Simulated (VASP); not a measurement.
# GaN (F-43m) in VASP: notebook

The runs below take GaN through single point, with PBE+U.

Program: VASP 6.6.1. These are calculated values, not measurements. Logs are shortened: lines on timing, memory, paths and dates and some standing lists are left out, and cuts for length are marked.

**1. The cell of the first run**

The structure is cubic, space group F-43m (No. 216). The conventional cell has a = 4.507 Å, b = 4.507 Å, c = 4.507 Å, α = 90.00°, β = 90.00°, γ = 90.00°. Within 2.6 Å of Ga (site symmetry -43m) lie 4 N at 1.95 Å. Within 2.6 Å of N (site symmetry -43m) lie 4 Ga at 1.95 Å.

**2. Single point, PBE+U**

Input file INCAR:

```
SYSTEM = GaN
  PREC = Accurate
  ENCUT = 520
  EDIFF = 1E-6
  ISMEAR = 0
  SIGMA = 0.01
  LREAL = .False.
  LASPH = .True.
  NELM = 150
  ALGO = Normal
  ISIF = 2
  LWAVE = .False.
  LCHARG = .False.
  LDAU = .True.
  LDAUTYPE = 2
  LDAUL = 2 -1
  LDAUU = 2 0
  LDAUJ = 0 0
  LDAUPRINT = 1
  GGA = PE
  NBANDS = 16
  LUSENCCL = .False.
```

Input file KPOINTS:

```
regular mesh
0
Gamma
  8 8 8
  0 0 0
```

Input file POSCAR:

```
GaN
1.0
    0.0000000000      2.2535006075      2.2535006075
    2.2535006075      0.0000000000      2.2535006075
    2.2535006075      2.2535006075      0.0000000000
Ga N
1 1
Direct
    0.0000000000      0.0000000000      0.0000000000
    0.7500000000      0.7500000000      0.7500000000
```

Potentials or basis: VASP PAW PBE potentials, release 64 (Ga_d, N).

Launch:

```
cat potpaw_PBE.64/Ga_d/POTCAR potpaw_PBE.64/N/POTCAR > POTCAR
mpirun -np 1 vasp_std > vasp.out
```

OUTCAR:

```text
SYSTEM = GaN
   PREC = Accurate
   ENCUT = 520
   EDIFF = 1E-6
   ISMEAR = 0
   LREAL = .False.
   LASPH = .True.
   NELM = 150
   ISIF = 2
   GGA = PE

 ion  position               nearest neighbor table
   1  0.000  0.000  0.000-   2 1.95   2 1.95   2 1.95   2 1.95
   2  0.750  0.750  0.750-   1 1.95   1 1.95   1 1.95   1 1.95

  LATTYP: Found a face centered cubic cell.
 ALAT       =     4.5070012150

  Lattice vectors:

 A1 = (   0.0000000000,   2.2535006075,   2.2535006075)
 A2 = (   2.2535006075,   0.0000000000,   2.2535006075)
 A3 = (   2.2535006075,   2.2535006075,   0.0000000000)

Analysis of symmetry for initial positions (statically):
=====================================================================
 Subroutine PRICEL returns:
 Original cell was already a primitive cell.

 Routine SETGRP: Setting up the symmetry group for a
 face centered cubic supercell.

 Subroutine GETGRP returns: Found 24 space group operations
 (whereof 24 operations were pure point group operations)
 out of a pool of 48 trial point group operations.

The static configuration has the point symmetry T_d .

Analysis of symmetry for dynamics (positions and initial velocities):
=====================================================================
 Subroutine PRICEL returns:
 Original cell was already a primitive cell.

 Routine SETGRP: Setting up the symmetry group for a
 face centered cubic supercell.

 Subroutine GETGRP returns: Found 24 space group operations
 (whereof 24 operations were pure point group operations)
 out of a pool of 48 trial point group operations.

The dynamic configuration has the point symmetry T_d .

 Subroutine INISYM returns: Found 24 space group operations
 (whereof 24 operations are pure point group operations),
 and found     1 'primitive' translations

----------------------------------------------------------------------------------------

                                     Primitive cell

  volume of cell :      22.8877

  direct lattice vectors                    reciprocal lattice vectors
     0.000000000  2.253500607  2.253500607    -0.221877020  0.221877020  0.221877020
     2.253500607  0.000000000  2.253500607     0.221877020 -0.221877020  0.221877020
     2.253500607  2.253500607  0.000000000     0.221877020  0.221877020 -0.221877020

  length of vectors
     3.186931122  3.186931122  3.186931122     0.384302272  0.384302272  0.384302272

  position of ions in fractional coordinates (direct lattice)
     0.000000000  0.000000000  0.000000000
     0.750000000  0.750000000  0.750000000

  ion indices of the primitive-cell ions
   primitive index   ion index
                 1           1
                 2           2

----------------------------------------------------------------------------------------

 KPOINTS: regular mesh

Automatic generation of k-mesh.
 Grid dimensions read from file:
 generate k-points for:    8    8    8

 Generating k-lattice:

  Cartesian coordinates                     Fractional coordinates (reciprocal lattice)
    -0.027734628  0.027734628  0.027734628     0.125000000  0.000000000  0.000000000
     0.027734628 -0.027734628  0.027734628     0.000000000  0.125000000  0.000000000
     0.027734628  0.027734628 -0.027734628     0.000000000  0.000000000  0.125000000

  Length of vectors
     0.048037784  0.048037784  0.048037784

  Shift w.r.t. Gamma in fractional coordinates (k-lattice)
     0.000000000  0.000000000  0.000000000

 Subroutine IBZKPT returns following result:
[... 36 lines left out ...]
   ions per type =               1   1
   NGX,Y,Z   is equivalent  to a cutoff of  12.52, 12.52, 12.52 a.u.
   NGXF,Y,Z  is equivalent  to a cutoff of  25.04, 25.04, 25.04 a.u.
 SYSTEM =  GaN
   PREC   = accura    normal or accurate (medium, high low for compatibility)
   ISTART =      0    job   : 0-new  1-cont  2-samecut
   ICHARG =      2    charge: 1-file 2-atom 10-const
   ISPIN  =      1    spin polarized calculation?
   LNONCOLLINEAR =      F non collinear calculations
   LSORBIT =      F    spin-orbit coupling
   LASPH  =      T    aspherical Exc in radial PAW
   ENCUT  =  520.0 eV  38.22 Ry    6.18 a.u.   5.93  5.93  5.93*2*pi/ulx,y,z
   NELM   =    150;   NELMIN=  2; NELMDL= -5     # of ELM steps
   EDIFF  = 0.1E-05   stopping-criterion for ELM
   LREAL  =      F    real-space projection
   EDIFFG = 0.1E-04   stopping-criterion for IOM
   NSW    =      0    number of steps for IOM
   IBRION =     -1    ionic relax: 0-MD 1-quasi-New 2-CG
   NFREE  =      0    steps in history (QN), initial steepest desc. (CG)
   ISIF   =      2    stress and relaxation
   ISYM   =      2    0-nonsym 1-usesym 2-fastsym
   POTIM  = 0.5000    time-step for ionic-motion
   TEBEG  =    0.0;   TEEND  =   0.0 temperature during run
   PSTRESS=    0.0 pullay stress
   NELECT =      18.0000    total number of electrons
   NUPDOWN=      -1.0000    fix difference up-down
   EMIN   =  10.00;   EMAX   =-10.00  energy-range for DOS
   EFERMI =   0.00;   METHOD = LEGACY
   ISMEAR =     0;   SIGMA  =   0.01  broadening in eV -4-tet -1-fermi 0-gaus
   EFERMI_NEDOS =   21; number of points for ismear=-14 and -15
   IALGO  =     38    algorithm
   IMIX   =      4    mixing-type and parameters
     AMIX     =   0.40;   BMIX     =  1.00
     AMIX_MAG =   1.60;   BMIX_MAG =  1.00
  volume/ion in A,a.u.               =      11.44        77.23
  Fermi-wavevector in a.u.,A,eV,Ry     =   1.511117  2.855596 31.068543  2.283473
  Thomas-Fermi vector in A             =   2.621216
   LORBIT       =      0    0 simple, 1 ext, 2 COOP (PROOUT), +10 PAW based schemes
 LDA+U is selected, type is set to LDAUTYPE =  2
   angular momentum for each species LDAUL =     2   -1
   U (eV)           for each species LDAUU =   2.0  0.0
   J (eV)           for each species LDAUJ =   0.0  0.0
   GGA     = PE    functional components
   LHFCALC =     F    Hartree Fock is set to
   AEXX    =    0.0000 exact exchange contribution
   IVDW    =     0    specifies the selected vdW correction
   LEPSILON=     F    determine dielectric tensor
   LRPA    =     F    only Hartree local field effects (RPA)
 non-spin polarized calculation
 Gauss-broadening in eV      SIGMA  =   0.01
  energy-cutoff  :      520.00
  volume of cell :       22.89
 maximum number of plane-waves:       636
   NGX = 11   NGY = 11   NGZ = 11

atom =   1  type =  1  l = 2

 onsite density matrix

spin component  1

  1.0338  0.0000 -0.0000  0.0000 -0.0000
  0.0000  1.0338  0.0000  0.0000 -0.0000
 -0.0000  0.0000  1.0066 -0.0000 -0.0000
  0.0000  0.0000 -0.0000  1.0338  0.0000
 -0.0000 -0.0000 -0.0000  0.0000  1.0066

spin component  2

  1.0338  0.0000 -0.0000  0.0000 -0.0000
  0.0000  1.0338  0.0000  0.0000 -0.0000
 -0.0000  0.0000  1.0066 -0.0000 -0.0000
  0.0000  0.0000 -0.0000  1.0338  0.0000
 -0.0000 -0.0000 -0.0000  0.0000  1.0066

 occupancies and eigenvectors

  o =  1.0066  v =  0.0000  0.0000  1.0000 -0.0000  0.0002  0.0000  0.0000  0.0000  0.0000  0.0000      0.0000  0.0000  0.0000  0.0000  0.0000  0.0000  0.0000  0.0000  0.0000  0.0000
  o =  1.0066  v =  0.0000  0.0000  0.0000  0.0000  0.0000  0.0000  0.0000  1.0000 -0.0000  0.0002      0.0000  0.0000  0.0000  0.0000  0.0000  0.0000  0.0000  0.0000  0.0000  0.0000
  o =  1.0066  v =  0.0000 -0.0000  0.0002 -0.0000 -1.0000  0.0000  0.0000  0.0000  0.0000  0.0000      0.0000  0.0000  0.0000  0.0000  0.0000  0.0000  0.0000  0.0000  0.0000  0.0000
  o =  1.0066  v =  0.0000  0.0000  0.0000  0.0000  0.0000  0.0000 -0.0000  0.0002 -0.0000 -1.0000      0.0000  0.0000  0.0000  0.0000  0.0000  0.0000  0.0000  0.0000  0.0000  0.0000
  o =  1.0338  v =  0.0000  0.0000  0.0000  0.0000  0.0000  0.0000 -0.0355 -0.0000 -0.9994  0.0000      0.0000  0.0000  0.0000  0.0000  0.0000  0.0000  0.0000  0.0000  0.0000  0.0000
  o =  1.0338  v =  0.0000 -0.0355 -0.0000 -0.9994  0.0000  0.0000  0.0000  0.0000  0.0000  0.0000      0.0000  0.0000  0.0000  0.0000  0.0000  0.0000  0.0000  0.0000  0.0000  0.0000
  o =  1.0338  v =  1.0000  0.0000  0.0000  0.0000  0.0000  0.0000  0.0000  0.0000  0.0000  0.0000      0.0000  0.0000  0.0000  0.0000  0.0000  0.0000  0.0000  0.0000  0.0000  0.0000
  o =  1.0338  v =  0.0000  0.9994 -0.0000 -0.0355 -0.0000  0.0000  0.0000  0.0000  0.0000  0.0000      0.0000  0.0000  0.0000  0.0000  0.0000  0.0000  0.0000  0.0000  0.0000  0.0000
  o =  1.0338  v =  0.0000  0.0000  0.0000  0.0000  0.0000  1.0000  0.0000  0.0000  0.0000  0.0000      0.0000  0.0000  0.0000  0.0000  0.0000  0.0000  0.0000  0.0000  0.0000  0.0000
  o =  1.0338  v =  0.0000  0.0000  0.0000  0.0000  0.0000  0.0000  0.9994 -0.0000 -0.0355 -0.0000      0.0000  0.0000  0.0000  0.0000  0.0000  0.0000  0.0000  0.0000  0.0000  0.0000

 number of electron      18.0000004 magnetization

 Free energy of the ion-electron system (eV)
  ---------------------------------------------------
  ext. energy  EPLUGINS =         0.00000000
  ---------------------------------------------------
  free energy    TOTEN  =       -12.36109586 eV

  energy without entropy =      -12.36109586  energy(sigma->0) =      -12.36109586

 E-fermi :   5.2003     XC(G=0): -11.6625

 val. band max:        5.1297190271   @ k =   0.0000   0.0000   0.0000
 cond. band min:       7.0074787365   @ k =   0.0000   0.0000   0.0000
 fundamental gap:      1.8777597095
 Fermi energy:         5.2003173298

 k-point     1 :       0.0000    0.0000    0.0000
  band No.  band energies     occupation
      1     -10.6516      2.00000
      2      -9.1484      2.00000
      3      -9.1484      2.00000
      4      -9.1484      2.00000
      5      -8.7982      2.00000
      6      -8.7982      2.00000
[... 433 lines left out ...]
      3      -8.9786      2.00000
      4      -8.8309      2.00000
      5      -8.7754      2.00000
      6      -6.7826      2.00000
[... 8 lines left out ...]
     15      23.8256      0.00000
     16      26.1625      0.00000

 [... further k-points ...]

------------------------ aborting loop because EDIFF is reached ----------------------------------------

  FORCE on cell =-STRESS in cart. coord.  units (eV):
  Direction    XX          YY          ZZ          XY          YZ          ZX
  --------------------------------------------------------------------------------------
  -------------------------------------------------------------------------------------
  Total       -0.0005066     -0.0005066     -0.0005066      0.0000000      0.0000000     -0.0000000
  in kB       -0.0354601     -0.0354601     -0.0354601      0.0000000      0.0000000     -0.0000000
  external PRESSURE =      -0.0354601 kB  Pullay stress =       0.0000000 kB

 VOLUME and BASIS-vectors are now :
 -----------------------------------------------------------------------------
  energy-cutoff  :      520.00
  volume of cell :       22.89
      direct lattice vectors                 reciprocal lattice vectors
     0.000000000  2.253500607  2.253500607    -0.221877020  0.221877020  0.221877020
     2.253500607  0.000000000  2.253500607     0.221877020 -0.221877020  0.221877020
     2.253500607  2.253500607  0.000000000     0.221877020  0.221877020 -0.221877020

 POSITION                                       TOTAL-FORCE (eV/Angst)
 -----------------------------------------------------------------------------------
      0.00000      0.00000      0.00000        -0.000000     -0.000000     -0.000000
      3.38025      3.38025      3.38025         0.000000      0.000000      0.000000
 -----------------------------------------------------------------------------------
    total drift:                               -0.000002     -0.000002     -0.000002

  FREE ENERGIE OF THE ION-ELECTRON SYSTEM (eV)
  ---------------------------------------------------
  free  energy   TOTEN  =       -12.3610958575 eV

  energy  without entropy=      -12.3610958575  energy(sigma->0) =      -12.36109586
```

Wall time 43 s (1 × NVIDIA H100 80GB with 1 thread of AMD EPYC 7R13 (Zen 3), shared host); peak memory 1.2 GiB.

Results:

* Free energy: -12.3611 eV
* Pressure: 0.0 GPa
* Band gap on the k mesh: 1.88 eV

Eigenvalues of the final occupation matrices:
```csv
site,spin,trace,eigenvalues
site 1 d,1,5.11,1.01 1.01 1.03 1.03 1.03
site 1 d,2,5.11,1.01 1.01 1.03 1.03 1.03
```

**3. Single point, PBE+U**

Input file INCAR:

```
SYSTEM = GaN
PREC     = Accurate       ! precision mode
ENCUT    = 520            ! plane-wave cutoff, eV
EDIFF    = 1E-7           ! SCF threshold, eV
ISMEAR   = 0              ! smearing method
SIGMA    = 0.01           ! smearing width, eV
LREAL    = .FALSE.        ! projectors in reciprocal space
LASPH    = .TRUE.         ! aspherical terms in the spheres
NELM     = 150            ! most SCF steps
ALGO     = Normal         ! electronic algorithm
ISIF     = 2              ! what is computed and relaxed
LWAVE    = .FALSE.        ! write WAVECAR
LCHARG   = .FALSE.        ! write CHGCAR
LDAU     = .TRUE.         ! DFT+U
LDAUTYPE = 2            
LDAUL    = 2 -1           ! shell
LDAUU    = 8 0            ! U, eV
LDAUJ    = 0 0          
LDAUPRINT= 1            
GGA      = PE             ! functional
NBANDS   = 16             ! bands
LUSENCCL = .FALSE.
```

Input file KPOINTS:

```
regular mesh
0
G
  8 8 8
  0 0 0
```

POSCAR is that of step 2.

Potentials or basis: VASP PAW PBE potentials, release 64 (Ga_d, N).

Launch:

```
cat potpaw_PBE.64/Ga_d/POTCAR potpaw_PBE.64/N/POTCAR > POTCAR
mpirun -np 1 vasp_std > vasp.out
```

It took 43 s on 1 × NVIDIA H100 80GB with 1 thread of AMD EPYC 7R13 (Zen 3), shared host; peak memory 1.2 GiB.

Results (log left out):

* Free energy: -13.2554 eV
* Pressure: -18.9 GPa
* Band gap on the k mesh: 2.42 eV

Levels at points of the mesh, in eV from the valence-band top:
| k point | band 5 | band 6 | band 7 | band 8 | band 9 | band 10 | band 11 | band 12 | band 13 | band 14 |
| --- | --- | --- | --- | --- | --- | --- | --- | --- | --- | --- |
| (0.00, 0.00, 0.00) | -16.33 | -15.24 | 0.00 | 0.00 | 0.00 | 2.42 | 11.02 | 11.02 | 11.02 | 18.19 |
| (0.50, 0.00, 0.00) | -16.33 | -12.62 | -6.34 | -0.67 | -0.67 | 5.23 | 9.05 | 10.46 | 10.46 | 16.08 |
| (0.50, 0.50, 0.00) | -16.27 | -11.93 | -5.60 | -2.10 | -2.10 | 3.40 | 6.86 | 12.12 | 14.30 | 14.30 |

Eigenvalues of the final occupation matrices:
```tsv
site	spin	trace	eigenvalues
site 1 d	1	5.18	1.01 1.01 1.05 1.05 1.05
site 1 d	2	5.18	1.01 1.01 1.05 1.05 1.05
```

Caveat: the cell stands under tension.
